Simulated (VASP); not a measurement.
Write the native input for VASP 6.6.1 that does the following.

* Task: single point
* Functional: PBE
* Potentials or basis: VASP PAW PBE potentials, release 64 (Na_pv, Li_sv, I, Cl)
* Cutoff: 520 eV
* k mesh: 6 × 6 × 4
* Occupations: gaussian, width 0.05 eV
* Spin: no spin polarisation
* Dipole correction: no
* Further INCAR settings: ALGO = Fast; EDIFF = 1e-06; NBANDS = 20

The structure of NaLiICl lies in POSCAR:

```
NaLiICl
1.0
    4.1819597965     -0.0967094569      0.0281181487
   -0.0967094569      4.0646435338      0.0030470017
    0.0427124912      0.0046285064      6.1334700056
Na Li I Cl
1 1 1 1
Direct
    0.5135571025      0.5024409536      0.4820626145
    0.0169120257      0.0207796638      0.0480918735
    0.4892378159      0.4854598169      0.0068280100
   -0.0197069441     -0.0086804343      0.4630175020
```

The cell comes from a database or a generator and needn't be the stable form of this composition.

The cell isn't the ideal one: all atoms moved at random (sigma 0.22 Å a component), cell strained at random (sigma 0.03).

One way to write it, as run:

INCAR

```
PREC     = Accurate       # precision mode
ENCUT    = 520            # plane-wave cutoff, eV
EDIFF    = 1E-6           # SCF threshold, eV
ISMEAR   = 0              # smearing method
SIGMA    = 0.05           # smearing width, eV
LREAL    = F              # projectors in reciprocal space
LASPH    = T              # aspherical terms in the spheres
NELM     = 100            # most SCF steps
ALGO     = Fast           # electronic algorithm
ISIF     = 2              # what is computed and relaxed
LWAVE    = F              # write WAVECAR
LCHARG   = F              # write CHGCAR
GGA      = PE             # functional
NBANDS   = 20             # bands
```

KPOINTS

```
regular mesh
0
Gamma
  6 6 4
```

Potentials or basis: VASP PAW PBE potentials, release 64 (Na_pv, Li_sv, I, Cl).

Command:

```sh
$ cat potpaw_PBE.64/Na_pv/POTCAR potpaw_PBE.64/Li_sv/POTCAR potpaw_PBE.64/I/POTCAR potpaw_PBE.64/Cl/POTCAR > POTCAR
$ mpirun -np 1 vasp_std > vasp.out
```

Results of the run:

* Largest force: 0.625 eV/Å
* Band gap on the k mesh: 4.08 eV, indirect (least direct gap 4.25 eV)

Caveat: spin-orbit coupling is left out, which moves the levels of the heavy elements.

Wall time 110 s on 1 thread of Intel(R) Xeon(R) Platinum 8559C (Emerald Rapids), with other jobs on the host, peak memory 0.31 GiB.
